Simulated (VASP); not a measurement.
# YSi2 (P6/mmm) in VASP: notebook

Runs on YSi2. Level: PBEsol. Tasks: single point.

Program: VASP 6.6.1. These are calculated values, not measurements. Logs are shortened: lines on timing, memory, paths and dates and some standing lists are left out, and cuts for length are marked.

## (1) The cell of the first run

The structure is hexagonal, space group P6/mmm (No. 191). The conventional cell has a = 3.850 Å, b = 3.850 Å, c = 4.140 Å, α = 90.00°, β = 90.00°, γ = 120.00°. Within 4.2 Å of Y (site symmetry 6/mmm) lie 12 Si at 3.04 Å and 8 Y at 3.85 to 4.14 Å. Si (site symmetry -6m2) has 3 Si at 2.22 Å within 2.9 Å.

## (2) Single point, PBEsol

File INCAR:

```
ALGO     = Normal         # electronic algorithm
EDIFF    = 1E-6           # SCF threshold, eV
ENCUT    = 500            # plane-wave cutoff, eV
GGA      = PS             # functional
GGA_COMPAT= F            
ISIF     = 2              # what is computed and relaxed
ISMEAR   = -1             # smearing method
LASPH    = T              # aspherical terms in the spheres
LCHARG   = T              # write CHGCAR
LELF     = T              # ELF
LREAL    = F              # projectors in reciprocal space
LVHAR    = T            
LWAVE    = F              # write WAVECAR
NBANDS   = 16             # bands
NELM     = 120            # most SCF steps
PREC     = Accurate       # precision mode
SIGMA    = 0.1            # smearing width, eV
```

File KPOINTS:

```
k-points
0
Gamma
  10 10 8
```

File POSCAR:

```
YSi2
1.0
    3.8500000000      0.0000000000      0.0000000000
   -1.9250000000      3.3342000000      0.0000000000
    0.0000000000      0.0000000000      4.1400000000
Y Si
1 2
Direct
    0.0000000000      0.0000000000      0.0000000000
    0.3333333333      0.6666666667      0.5000000000
    0.6666666667      0.3333333333      0.5000000000
```

Potentials or basis: VASP PAW PBE potentials, release 64 (Y_sv, Si).

Run with:

```sh
> cat potpaw_PBE.64/Y_sv/POTCAR potpaw_PBE.64/Si/POTCAR > POTCAR
> mpirun -np 1 vasp_std > vasp.out
```

OUTCAR:

```text
EDIFF = 1E-6
   ENCUT = 500
   GGA = PS
   ISIF = 2
   ISMEAR = -1
   LASPH = T
   LREAL = F
   NELM = 120
   PREC = Accurate

 ion  position               nearest neighbor table
   1  0.000  0.000  0.000-   2 3.04   3 3.04   2 3.04   3 3.04   3 3.04   3 3.04   2 3.04   2 3.04
                             3 3.04   3 3.04   2 3.04   2 3.04
   2  0.333  0.667  0.500-   3 2.22   3 2.22   3 2.22   1 3.04   1 3.04   1 3.04   1 3.04   1 3.04
                             1 3.04
   3  0.667  0.333  0.500-   2 2.22   2 2.22   2 2.22   1 3.04   1 3.04   1 3.04   1 3.04   1 3.04
                             1 3.04

  LATTYP: Found a hexagonal cell.
 ALAT       =     3.8500000000
 C/A-ratio  =     1.0753246753

  Lattice vectors:

 A1 = (   3.8500000000,   0.0000000000,   0.0000000000)
 A2 = (  -1.9250000000,   3.3342000000,   0.0000000000)
 A3 = (   0.0000000000,   0.0000000000,   4.1400000000)

Analysis of symmetry for initial positions (statically):
=====================================================================
 Subroutine PRICEL returns:
 Original cell was already a primitive cell.

 Routine SETGRP: Setting up the symmetry group for a
 hexagonal supercell.

 Subroutine GETGRP returns: Found 24 space group operations
 (whereof 24 operations were pure point group operations)
 out of a pool of 24 trial point group operations.

The static configuration has the point symmetry D_6h.

Analysis of symmetry for dynamics (positions and initial velocities):
=====================================================================
 Subroutine PRICEL returns:
 Original cell was already a primitive cell.

 Routine SETGRP: Setting up the symmetry group for a
 hexagonal supercell.

 Subroutine GETGRP returns: Found 24 space group operations
 (whereof 24 operations were pure point group operations)
 out of a pool of 24 trial point group operations.

The dynamic configuration has the point symmetry D_6h.

 Subroutine INISYM returns: Found 24 space group operations
 (whereof 24 operations are pure point group operations),
 and found     1 'primitive' translations

----------------------------------------------------------------------------------------

                                     Primitive cell

  volume of cell :      53.1438

  direct lattice vectors                    reciprocal lattice vectors
     3.850000000  0.000000000  0.000000000     0.259740260  0.149961010  0.000000000
    -1.925000000  3.334200000  0.000000000     0.000000000  0.299922020  0.000000000
     0.000000000  0.000000000  4.140000000     0.000000000  0.000000000  0.241545894

  length of vectors
     3.850000000  3.850001901  4.140000000     0.299922168  0.299922020  0.241545894

  position of ions in fractional coordinates (direct lattice)
     0.000000000  0.000000000  0.000000000
     0.333333333  0.666666667  0.500000000
     0.666666667  0.333333333  0.500000000

  ion indices of the primitive-cell ions
   primitive index   ion index
                 1           1
                 2           2
                 3           3

----------------------------------------------------------------------------------------

 KPOINTS: k-points

Automatic generation of k-mesh.
 Grid dimensions read from file:
 generate k-points for:   10   10    8

 Generating k-lattice:

  Cartesian coordinates                     Fractional coordinates (reciprocal lattice)
     0.025974026  0.014996101  0.000000000     0.100000000  0.000000000  0.000000000
     0.000000000  0.029992202  0.000000000     0.000000000  0.100000000  0.000000000
     0.000000000  0.000000000  0.030193237     0.000000000  0.000000000  0.125000000

  Length of vectors
     0.029992217  0.029992202  0.030193237

  Shift w.r.t. Gamma in fractional coordinates (k-lattice)
     0.000000000  0.000000000  0.000000000

 Subroutine IBZKPT returns following result:
 ===========================================

 Found     70 irreducible k-points:

 Following reciprocal coordinates:
            Coordinates               Weight
  0.000000  0.000000  0.000000      1.000000
  0.100000  0.000000  0.000000      6.000000
  0.200000  0.000000  0.000000      6.000000
  0.300000  0.000000  0.000000      6.000000
  0.400000  0.000000  0.000000      6.000000
  0.500000  0.000000  0.000000      3.000000
[... 16 lines left out ...]
  0.300000  0.100000  0.125000     24.000000
  0.400000  0.100000  0.125000     24.000000
 [... further k-points ...]
   k-points           NKPTS =     70   k-points in BZ     NKDIM =     70   number of bands    NBANDS=     16
   number of dos      NEDOS =    301   number of ions     NIONS =      3
   total plane-waves  NPLWV =  23520
   dimension x,y,z NGX =    28 NGY =   28 NGZ =   30
   dimension x,y,z NGXF=    56 NGYF=   56 NGZF=   60
   ions per type =               1   2
   NGX,Y,Z   is equivalent  to a cutoff of  12.09, 12.09, 12.05 a.u.
   NGXF,Y,Z  is equivalent  to a cutoff of  24.18, 24.18, 24.09 a.u.
 SYSTEM =  unknown system
   PREC   = accura    normal or accurate (medium, high low for compatibility)
   ISTART =      0    job   : 0-new  1-cont  2-samecut
   ICHARG =      2    charge: 1-file 2-atom 10-const
   ISPIN  =      1    spin polarized calculation?
   LNONCOLLINEAR =      F non collinear calculations
   LSORBIT =      F    spin-orbit coupling
   LASPH  =      T    aspherical Exc in radial PAW
   ENCUT  =  500.0 eV  36.75 Ry    6.06 a.u.   7.02  7.02  7.55*2*pi/ulx,y,z
   NELM   =    120;   NELMIN=  2; NELMDL= -5     # of ELM steps
   EDIFF  = 0.1E-05   stopping-criterion for ELM
   LREAL  =      F    real-space projection
   EDIFFG = 0.1E-04   stopping-criterion for IOM
   NSW    =      0    number of steps for IOM
   IBRION =     -1    ionic relax: 0-MD 1-quasi-New 2-CG
   NFREE  =      0    steps in history (QN), initial steepest desc. (CG)
   ISIF   =      2    stress and relaxation
   ISYM   =      2    0-nonsym 1-usesym 2-fastsym
   POTIM  = 0.5000    time-step for ionic-motion
   TEBEG  =    0.0;   TEEND  =   0.0 temperature during run
   PSTRESS=    0.0 pullay stress
   NELECT =      19.0000    total number of electrons
   NUPDOWN=      -1.0000    fix difference up-down
   EMIN   =  10.00;   EMAX   =-10.00  energy-range for DOS
   EFERMI =   0.00;   METHOD = LEGACY
   ISMEAR =    -1;   SIGMA  =   0.10  broadening in eV -4-tet -1-fermi 0-gaus
   EFERMI_NEDOS =   21; number of points for ismear=-14 and -15
   IALGO  =     38    algorithm
   IMIX   =      4    mixing-type and parameters
     AMIX     =   0.40;   BMIX     =  1.00
     AMIX_MAG =   1.60;   BMIX_MAG =  1.00
  volume/ion in A,a.u.               =      17.71       119.54
  Fermi-wavevector in a.u.,A,eV,Ry     =   1.161917  2.195705 18.368562  1.350051
  Thomas-Fermi vector in A             =   2.298484
   LORBIT       =      0    0 simple, 1 ext, 2 COOP (PROOUT), +10 PAW based schemes
   GGA     = PS    functional components
   LHFCALC =     F    Hartree Fock is set to
   AEXX    =    0.0000 exact exchange contribution
   IVDW    =     0    specifies the selected vdW correction
   LEPSILON=     F    determine dielectric tensor
   LRPA    =     F    only Hartree local field effects (RPA)
 non-spin polarized calculation
  energy-cutoff  :      500.00
  volume of cell :       53.14
 maximum number of plane-waves:      1369
 NGX is ok and might be reduce to    28
   NGX = 13   NGY = 13   NGZ = 15

 number of electron      19.0000000 magnetization

 Free energy of the ion-electron system (eV)
  ---------------------------------------------------
  ext. energy  EPLUGINS =         0.00000000
  ---------------------------------------------------
  free energy    TOTEN  =       -19.94738368 eV

  energy without entropy =      -19.89163435  energy(sigma->0) =      -19.91950901

 E-fermi :   7.7672     XC(G=0): -10.9513

 val. band max:        7.7642424885   @ k =   0.2000   0.1000   0.1250
 cond. band min:       7.7778571101   @ k =   0.1000   0.0000   0.5000
 fundamental gap:      0.0136146216
 Fermi energy:         7.7672304740

 k-point     1 :       0.0000    0.0000    0.0000
  band No.  band energies     occupation
      1     -34.7102      2.00000
      2     -14.8384      2.00000
      3     -14.6825      2.00000
      4     -14.6825      2.00000
      5      -5.1244      2.00000
      6       4.4066      2.00000
[... 8 lines left out ...]
     15      11.1135      0.00000
     16      11.1135      0.00000

 k-point     2 :       0.1000    0.0000    0.0000
  band No.  band energies     occupation
      1     -34.7082      2.00000
      2     -14.8336      2.00000
      3     -14.7116      2.00000
      4     -14.6887      2.00000
      5      -4.9833      2.00000
      6       3.6353      2.00000
[... 8 lines left out ...]
     15      11.0703      0.00000
     16      11.4166      0.00000

 k-point     3 :       0.2000    0.0000    0.0000
  band No.  band energies     occupation
      1     -34.7032      2.00000
      2     -14.8209      2.00000
      3     -14.7866      2.00000
      4     -14.7050      2.00000
      5      -4.5708      2.00000
      6       2.2288      2.00000
[... 8 lines left out ...]
     15      10.9485      0.00000
     16      12.2618      0.00000

 k-point     4 :       0.3000    0.0000    0.0000
  band No.  band energies     occupation
      1     -34.6969      2.00000
      2     -14.8767      2.00000
      3     -14.8052      2.00000
      4     -14.7250      2.00000
      5      -3.9157      2.00000
      6       0.7841      2.00000
[... 8 lines left out ...]
     15      12.7456      0.00000
     16      13.2457      0.00000

 k-point     5 :       0.4000    0.0000    0.0000
  band No.  band energies     occupation
      1     -34.6918      2.00000
      2     -14.9477      2.00000
      3     -14.7924      2.00000
      4     -14.7412      2.00000
      5      -3.0702      2.00000
      6      -0.5472      2.00000
[... 8 lines left out ...]
     15      12.9973      0.00000
     16      14.4359      0.00000

 k-point     6 :       0.5000    0.0000    0.0000
  band No.  band energies     occupation
      1     -34.6898      2.00000
      2     -14.9744      2.00000
      3     -14.7875      2.00000
      4     -14.7473      2.00000
      5      -2.3744      2.00000
      6      -1.4060      2.00000
[... 8 lines left out ...]
     15      12.0528      0.00000
     16      15.4625      0.00000
[... 267 lines left out ...]
 k-point    21 :       0.1000    0.1000    0.1250
  band No.  band energies     occupation
      1     -34.7040      2.00000
      2     -14.8487      2.00000
      3     -14.7583      2.00000
      4     -14.7003      2.00000
      5      -4.6042      2.00000
      6       2.7351      2.00000
[... 8 lines left out ...]
     15      10.9641      0.00000
     16      11.3363      0.00000

 k-point    22 :       0.2000    0.1000    0.1250
  band No.  band energies     occupation
      1     -34.6984      2.00000
      2     -14.8410      2.00000
      3     -14.8260      2.00000
      4     -14.7235      2.00000
      5      -4.0948      2.00000
      6       1.4516      2.00000
[... 8 lines left out ...]
     15      11.8778      0.00000
     16      12.4672      0.00000

 k-point    23 :       0.3000    0.1000    0.1250
  band No.  band energies     occupation
      1     -34.6927      2.00000
      2     -14.9095      2.00000
      3     -14.8153      2.00000
      4     -14.7468      2.00000
      5      -3.3770      2.00000
      6       0.1395      2.00000
[... 8 lines left out ...]
     15      12.2791      0.00000
     16      13.9209      0.00000

 k-point    24 :       0.4000    0.1000    0.1250
  band No.  band energies     occupation
      1     -34.6892      2.00000
      2     -14.9541      2.00000
      3     -14.8056      2.00000
      4     -14.7611      2.00000
      5      -2.5606      2.00000
      6      -0.9892      2.00000
[... 8 lines left out ...]
     15      12.2898      0.00000
     16      14.2488      0.00000

 [... further k-points ...]
[... 5 lines left out ...]
  --------------------------------------------------------------------------------------
  -------------------------------------------------------------------------------------
  Total        4.3394036      4.3394093     -0.9596454      0.0000000      0.0000000      0.0000000
  in kB      130.8241458    130.8243181    -28.9313477      0.0000000      0.0000000      0.0000000
  external PRESSURE =      77.5723721 kB  Pullay stress =       0.0000000 kB

 VOLUME and BASIS-vectors are now :
 -----------------------------------------------------------------------------
  energy-cutoff  :      500.00
  volume of cell :       53.14
      direct lattice vectors                 reciprocal lattice vectors
     3.850000000  0.000000000  0.000000000     0.259740260  0.149961010  0.000000000
    -1.925000000  3.334200000  0.000000000     0.000000000  0.299922020  0.000000000
     0.000000000  0.000000000  4.140000000     0.000000000  0.000000000  0.241545894

 POSITION                                       TOTAL-FORCE (eV/Angst)
 -----------------------------------------------------------------------------------
      0.00000      0.00000      0.00000         0.000000      0.000000      0.000000
     -0.00000      2.22280      2.07000        -0.000000     -0.000000      0.000000
      1.92500      1.11140      2.07000         0.000000      0.000000      0.000000
 -----------------------------------------------------------------------------------
    total drift:                               -0.000000      0.000000      0.000000

  FREE ENERGIE OF THE ION-ELECTRON SYSTEM (eV)
  ---------------------------------------------------
  free  energy   TOTEN  =       -19.9473836756 eV

  energy  without entropy=      -19.8916343478  energy(sigma->0) =      -19.91950901
```

It took 52 s on 1 thread of Intel Xeon 8481C, shared host; peak memory 0.21 GiB.

Results:

* Free energy: -19.9474 eV
* Pressure: 7.8 GPa
* Band gap on the k mesh: zero (an odd number of electrons rules out a gap without spin polarisation)

Levels at points of the mesh, in eV from the Fermi level:
| k point | band 6 | band 7 | band 8 | band 9 | band 10 | band 11 | band 12 | band 13 |
| --- | --- | --- | --- | --- | --- | --- | --- | --- |
| (0.00, 0.00, 0.00) | -3.36 | -3.36 | -3.14 | -2.02 | 0.04 | 1.18 | 1.18 | 2.52 |
| (0.50, 0.00, 0.00) | -9.17 | -4.13 | -3.31 | -2.70 | 0.35 | 1.24 | 2.17 | 2.77 |
| (0.00, 0.00, 0.50) | -6.53 | -2.64 | -2.64 | -0.94 | -0.94 | 0.63 | 0.63 | 1.05 |
| (0.50, 0.00, 0.50) | -8.24 | -4.77 | -3.58 | -3.32 | -0.34 | 2.69 | 4.15 | 4.25 |

Caveat: the stress differs along the axes, from -3 to 13 GPa; the PAW data sets were made with another functional, which shifts forces and pressure a little; an odd number of electrons without spin polarisation forces a metal; a magnetic or distorted state may lie lower.

## (3) Single point, PBEsol

This run uses another cell than the first one, of 18.31 Å³/atom.

File INCAR:

```
SYSTEM = YSi2
PREC = Accurate
ENCUT = 500
EDIFF = 1E-6
ISMEAR = -1
SIGMA = 0.1
LREAL = .False.
LASPH = .True.
NELM = 120
ALGO = Normal
ISIF = 2
LWAVE = .False.
LCHARG = .True.
GGA = PS
LELF = .True.
LVHAR = .True.
NBANDS = 16
GGA_COMPAT = .False.
```

File KPOINTS:

```
regular mesh
0
Gamma
  10 10 8
  0 0 0
```

POSCAR: that of step 2 with these lines changed.

```diff
@@ -4,3 +4,3 @@
    -1.9250000000      3.3342000000      0.0000000000
-    0.0000000000      0.0000000000      4.1400000000
+    0.0000000000      0.0000000000      4.2780000000
 Y Si
```

Potentials or basis: VASP PAW PBE potentials, release 64 (Y_sv, Si).

Run with:

```sh
> cat potpaw_PBE.64/Y_sv/POTCAR potpaw_PBE.64/Si/POTCAR > POTCAR
> mpirun -np 1 vasp_std > vasp.out
```

Run time: 45 s. Hardware: 1 thread of Intel Xeon 8481C, shared host; peak memory 0.21 GiB.

The run converged. Its results:

```
Free energy            : -19.8890 eV
Pressure               : 4.8 GPa
Band gap on the k mesh : zero (an odd number of electrons rules out a gap without spin polarisation)
```

Stress tensor (GPa, compression positive):
```
11.00  0.00  0.00
 0.00 11.00  0.00
 0.00  0.00 -7.54
```

Levels at points of the mesh, in eV from the Fermi level:
```
           k point  band 6  band 7  band 8  band 9  band 10  band 11  band 12  band 13
(0.00, 0.00, 0.00)   -3.40   -3.23   -3.23   -2.08     0.16     1.20     1.20     2.44
(0.50, 0.00, 0.00)   -9.10   -4.11   -3.43   -2.57     0.13     1.17     1.79     2.58
(0.00, 0.00, 0.50)   -6.48   -2.61   -2.61   -0.76    -0.76     0.69     0.69     1.00
(0.50, 0.00, 0.50)   -8.30   -4.68   -3.49   -3.32    -0.41     2.27     3.74     4.09
```

Caveat: the stress differs along the axes, from -8 to 11 GPa; the PAW data sets were made with another functional, which shifts forces and pressure a little; an odd number of electrons without spin polarisation forces a metal; a magnetic or distorted state may lie lower.

The gap in the log of VASP goes by the Fermi energy; the results here count the filled bands.